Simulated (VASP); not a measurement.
# Rb2Pd (I4/mmm) in VASP: notebook

Runs on Rb2Pd. Level: r2SCAN. Tasks: single point.

Program: VASP 6.6.1. These are calculated values, not measurements. Logs are shortened: lines on timing, memory, paths and dates and some standing lists are left out, and cuts for length are marked.

## (1) The cell of the first run

The structure is tetragonal, space group I4/mmm (No. 139). Conventional cell: a = 6.156 Å, b = 6.156 Å, c = 7.400 Å, α = 90.00°, β = 90.00°, γ = 90.00°. Rb (site symmetry -4m2) has 4 Pd at 3.59 Å and 6 Rb at 3.70 to 4.35 Å within 4.7 Å. Pd (site symmetry 4/mmm) has 8 Rb at 3.59 Å within 4.7 Å.

## (2) Single point, r2SCAN

The input, POSCAR:

```
Rb2Pd
1.0
    0.0000000000      4.3527459680      3.6998340728
    4.3527459680      0.0000000000      3.6998340728
    4.3527459680      4.3527459680      0.0000000000
Rb Pd
2 1
Direct
    0.2500000000      0.2500000000      0.2500000000
    0.7500000000      0.7500000000      0.7500000000
    0.0000000000      0.0000000000      0.0000000000
```

The input, INCAR.step1:

```
PREC     = Accurate       # precision mode
ENCUT    = 520            # plane-wave cutoff, eV
ISMEAR   = 0              # smearing method
SIGMA    = 0.05           # smearing width, eV
LREAL    = F              # projectors in reciprocal space
LASPH    = T              # aspherical terms in the spheres
NELM     = 80             # most SCF steps
NBANDS   = 21             # bands
GGA      = PE             # functional
ALGO     = Normal         # electronic algorithm
EDIFF    = 1E-4           # SCF threshold, eV
LWAVE    = T              # write WAVECAR
LCHARG   = F              # write CHGCAR
```

The input, INCAR.step2:

```
PREC     = Accurate       # precision mode
ENCUT    = 520            # plane-wave cutoff, eV
EDIFF    = 1E-7           # SCF threshold, eV
ISMEAR   = 0              # smearing method
SIGMA    = 0.05           # smearing width, eV
LREAL    = F              # projectors in reciprocal space
LASPH    = T              # aspherical terms in the spheres
NELM     = 80             # most SCF steps
ALGO     = Normal         # electronic algorithm
ISIF     = 2              # what is computed and relaxed
LWAVE    = F              # write WAVECAR
LCHARG   = T              # write CHGCAR
METAGGA  = R2SCAN         # meta-GGA
LMIXTAU  = T            
LELF     = T              # ELF
LVHAR    = T            
NBANDS   = 21             # bands
ISTART   = 1
```

The input, KPOINTS:

```
regular mesh
0
Gamma
  6 6 6
```

Potentials or basis: VASP PAW PBE potentials, release 64 (Rb_sv, Pd).

Command:

```sh
$ cat potpaw_PBE.64/Rb_sv/POTCAR potpaw_PBE.64/Pd/POTCAR > POTCAR
$ cp INCAR.step1 INCAR
$ mpirun -np 1 vasp_std > vasp.out
$ cp INCAR.step2 INCAR
$ mpirun -np 1 vasp_std > vasp.out
```

OUTCAR:

```text
PREC = Accurate
   ENCUT = 520
   EDIFF = 1E-7
   ISMEAR = 0
   LREAL = F
   LASPH = T
   NELM = 80
   ISIF = 2
   METAGGA = R2SCAN
   ISTART = 1

 ion  position               nearest neighbor table
   1  0.250  0.250  0.250-   3 3.59   3 3.59   3 3.59   3 3.59   2 3.70   2 3.70   2 4.35   2 4.35
                             2 4.35   2 4.35
   2  0.750  0.750  0.750-   3 3.59   3 3.59   3 3.59   3 3.59   1 3.70   1 3.70   1 4.35   1 4.35
                             1 4.35   1 4.35
   3  0.000  0.000  0.000-   2 3.59   1 3.59   2 3.59   2 3.59   1 3.59   1 3.59   2 3.59   1 3.59

  LATTYP: Found a body centered tetragonal cell.
 ALAT       =     6.1557123815
 C/A-ratio  =     1.2020815280

  Lattice vectors:

 A1 = (   0.0000000000,  -4.3527459680,  -3.6998340728)
 A2 = (   0.0000000000,   4.3527459680,  -3.6998340728)
 A3 = (   4.3527459680,   0.0000000000,   3.6998340728)

Analysis of symmetry for initial positions (statically):
=====================================================================
 Subroutine PRICEL returns:
 Original cell was already a primitive cell.

 Routine SETGRP: Setting up the symmetry group for a
 body centered tetragonal supercell.

 Subroutine GETGRP returns: Found 16 space group operations
 (whereof 16 operations were pure point group operations)
 out of a pool of 16 trial point group operations.

The static configuration has the point symmetry D_4h.

Analysis of symmetry for dynamics (positions and initial velocities):
=====================================================================
 Subroutine PRICEL returns:
 Original cell was already a primitive cell.

 Routine SETGRP: Setting up the symmetry group for a
 body centered tetragonal supercell.

 Subroutine GETGRP returns: Found 16 space group operations
 (whereof 16 operations were pure point group operations)
 out of a pool of 16 trial point group operations.

The dynamic configuration has the point symmetry D_4h.

 Subroutine INISYM returns: Found 16 space group operations
 (whereof 16 operations are pure point group operations),
 and found     1 'primitive' translations

----------------------------------------------------------------------------------------

                                     Primitive cell

  volume of cell :     140.1971
[... 86 lines left out ...]
   LNONCOLLINEAR =      F non collinear calculations
   LSORBIT =      F    spin-orbit coupling
   LASPH  =      T    aspherical Exc in radial PAW
   ENCUT  =  520.0 eV  38.22 Ry    6.18 a.u.  10.62 10.62 11.45*2*pi/ulx,y,z
   NELM   =     80;   NELMIN=  2; NELMDL=  0     # of ELM steps
   EDIFF  = 0.1E-06   stopping-criterion for ELM
   LREAL  =      F    real-space projection
   EDIFFG = 0.1E-05   stopping-criterion for IOM
   NSW    =      0    number of steps for IOM
   IBRION =     -1    ionic relax: 0-MD 1-quasi-New 2-CG
   NFREE  =      0    steps in history (QN), initial steepest desc. (CG)
   ISIF   =      2    stress and relaxation
   ISYM   =      2    0-nonsym 1-usesym 2-fastsym
   POTIM  = 0.5000    time-step for ionic-motion
   TEBEG  =    0.0;   TEEND  =   0.0 temperature during run
   PSTRESS=    0.0 pullay stress
   NELECT =      28.0000    total number of electrons
   NUPDOWN=      -1.0000    fix difference up-down
   EMIN   =  10.00;   EMAX   =-10.00  energy-range for DOS
   EFERMI =   0.00;   METHOD = LEGACY
   ISMEAR =     0;   SIGMA  =   0.05  broadening in eV -4-tet -1-fermi 0-gaus
   EFERMI_NEDOS =   21; number of points for ismear=-14 and -15
   IALGO  =     38    algorithm
   IMIX   =      4    mixing-type and parameters
     AMIX     =   0.40;   BMIX     =  1.00
     AMIX_MAG =   1.60;   BMIX_MAG =  1.00
  volume/ion in A,a.u.               =      46.73       315.37
  Fermi-wavevector in a.u.,A,eV,Ry     =   0.956932  1.808340 12.459119  0.915719
  Thomas-Fermi vector in A             =   2.085905
   LORBIT       =      0    0 simple, 1 ext, 2 COOP (PROOUT), +10 PAW based schemes
   METAGGA = R2SCAN    functional components
   LHFCALC =     F    Hartree Fock is set to
   AEXX    =    0.0000 exact exchange contribution
   IVDW    =     0    specifies the selected vdW correction
   LEPSILON=     F    determine dielectric tensor
   LRPA    =     F    only Hartree local field effects (RPA)
 non-spin polarized calculation
 Gauss-broadening in eV      SIGMA  =   0.05
  energy-cutoff  :      520.00
  volume of cell :      140.20
 maximum number of plane-waves:      3804
   NGX = 21   NGY = 21   NGZ = 23

 number of electron      27.9999999 magnetization

 Free energy of the ion-electron system (eV)
  ---------------------------------------------------
  ext. energy  EPLUGINS =         0.00000000
  ---------------------------------------------------
  free energy    TOTEN  =       -50.33415698 eV

  energy without entropy =      -50.33415698  energy(sigma->0) =      -50.33415698

 E-fermi :   0.8777     XC(G=0):  -7.3592

 val. band max:        0.5907399016   @ k =   0.5000   0.5000   0.0000
 cond. band min:       1.5017443385   @ k =   0.5000   0.0000   0.5000
 fundamental gap:      0.9110044369
 Fermi energy:         0.8777087645

 k-point     1 :       0.0000    0.0000    0.0000
  band No.  band energies     occupation
      1     -28.1083      2.00000
      2     -28.0236      2.00000
      3     -12.0797      2.00000
      4     -11.6231      2.00000
      5     -11.6231      2.00000
      6     -11.5460      2.00000
[... 565 lines left out ...]
     20       5.8888      0.00000
     21       6.1275      0.00000

 [... further k-points ...]

------------------------ aborting loop because EDIFF is reached ----------------------------------------

  FORCE on cell =-STRESS in cart. coord.  units (eV):
  Direction    XX          YY          ZZ          XY          YZ          ZX
  --------------------------------------------------------------------------------------
  -------------------------------------------------------------------------------------
  Total       -1.1910228     -1.1910228      0.8624246      0.0000000      0.0000000      0.0000000
  in kB      -13.6110541    -13.6110541      9.8558214      0.0000000      0.0000000      0.0000000
  external PRESSURE =      -5.7887623 kB  Pullay stress =       0.0000000 kB

 VOLUME and BASIS-vectors are now :
 -----------------------------------------------------------------------------
  energy-cutoff  :      520.00
  volume of cell :      140.20
      direct lattice vectors                 reciprocal lattice vectors
     0.000000000  4.352745968  3.699834073    -0.114870016  0.114870016  0.135141196
     4.352745968  0.000000000  3.699834073     0.114870016 -0.114870016  0.135141196
     4.352745968  4.352745968  0.000000000     0.114870016  0.114870016 -0.135141196

 POSITION                                       TOTAL-FORCE (eV/Angst)
 -----------------------------------------------------------------------------------
      2.17637      2.17637      1.84992         0.000000      0.000000     -0.000000
      6.52912      6.52912      5.54975        -0.000000     -0.000000     -0.000000
      0.00000      0.00000      0.00000        -0.000000      0.000000      0.000000
 -----------------------------------------------------------------------------------
    total drift:                               -0.000000     -0.000000      0.000000

  FREE ENERGIE OF THE ION-ELECTRON SYSTEM (eV)
  ---------------------------------------------------
  free  energy   TOTEN  =       -50.3341569791 eV

  energy  without entropy=      -50.3341569791  energy(sigma->0) =      -50.33415698
```

OSZICAR.step1:

```text
N       E                     dE             d eps       ncg     rms          rms(c)
DAV:   1     0.165181997076E+03    0.16518E+03   -0.11694E+04  1260   0.110E+03
DAV:   2     0.421811990667E+01   -0.16096E+03   -0.15364E+03  1644   0.232E+02
DAV:   3    -0.719791985395E+01   -0.11416E+02   -0.11349E+02  1705   0.597E+01
DAV:   4    -0.774189194203E+01   -0.54397E+00   -0.54342E+00  1941   0.933E+00
DAV:   5    -0.775005720968E+01   -0.81653E-02   -0.81651E-02  1617   0.119E+00    0.440E+00
DAV:   6    -0.682383410930E+01    0.92622E+00   -0.51073E+00  1355   0.840E+00    0.432E+00
DAV:   7    -0.671945481490E+01    0.10438E+00   -0.60280E-01  1716   0.368E+00    0.206E+00
DAV:   8    -0.666321184549E+01    0.56243E-01   -0.21972E-01  1365   0.185E+00    0.509E-01
DAV:   9    -0.666582430341E+01   -0.26125E-02   -0.37181E-02  1665   0.769E-01    0.301E-01
DAV:  10    -0.666823425784E+01   -0.24100E-02   -0.62368E-03  1370   0.379E-01    0.587E-02
DAV:  11    -0.666844143749E+01   -0.20718E-03   -0.69716E-04  1289   0.132E-01    0.353E-02
DAV:  12    -0.666863675298E+01   -0.19532E-03   -0.45049E-04  1115   0.883E-02    0.124E-02
DAV:  13    -0.666864420297E+01   -0.74500E-05   -0.85333E-05  1127   0.418E-02
   1 F= -.66686442E+01 E0= -.66686442E+01  d E =-.158244E-13
```

Wall time 10 min (1 thread of Oxide Virtual Turin-like, shared host); peak memory 0.32 GiB.

Results:

```
Free energy            : -50.3342 eV
Pressure               : -0.6 GPa
Band gap on the k mesh : 0.91 eV (least direct gap 1.02 eV)
```

Stress tensor (GPa, compression positive):
```
-1.36  0.00  0.00
 0.00 -1.36  0.00
 0.00  0.00  0.99
```

Caveat: the PAW data sets were made with another functional, which shifts forces and pressure a little.

(Part 1 of 3 ends here.)
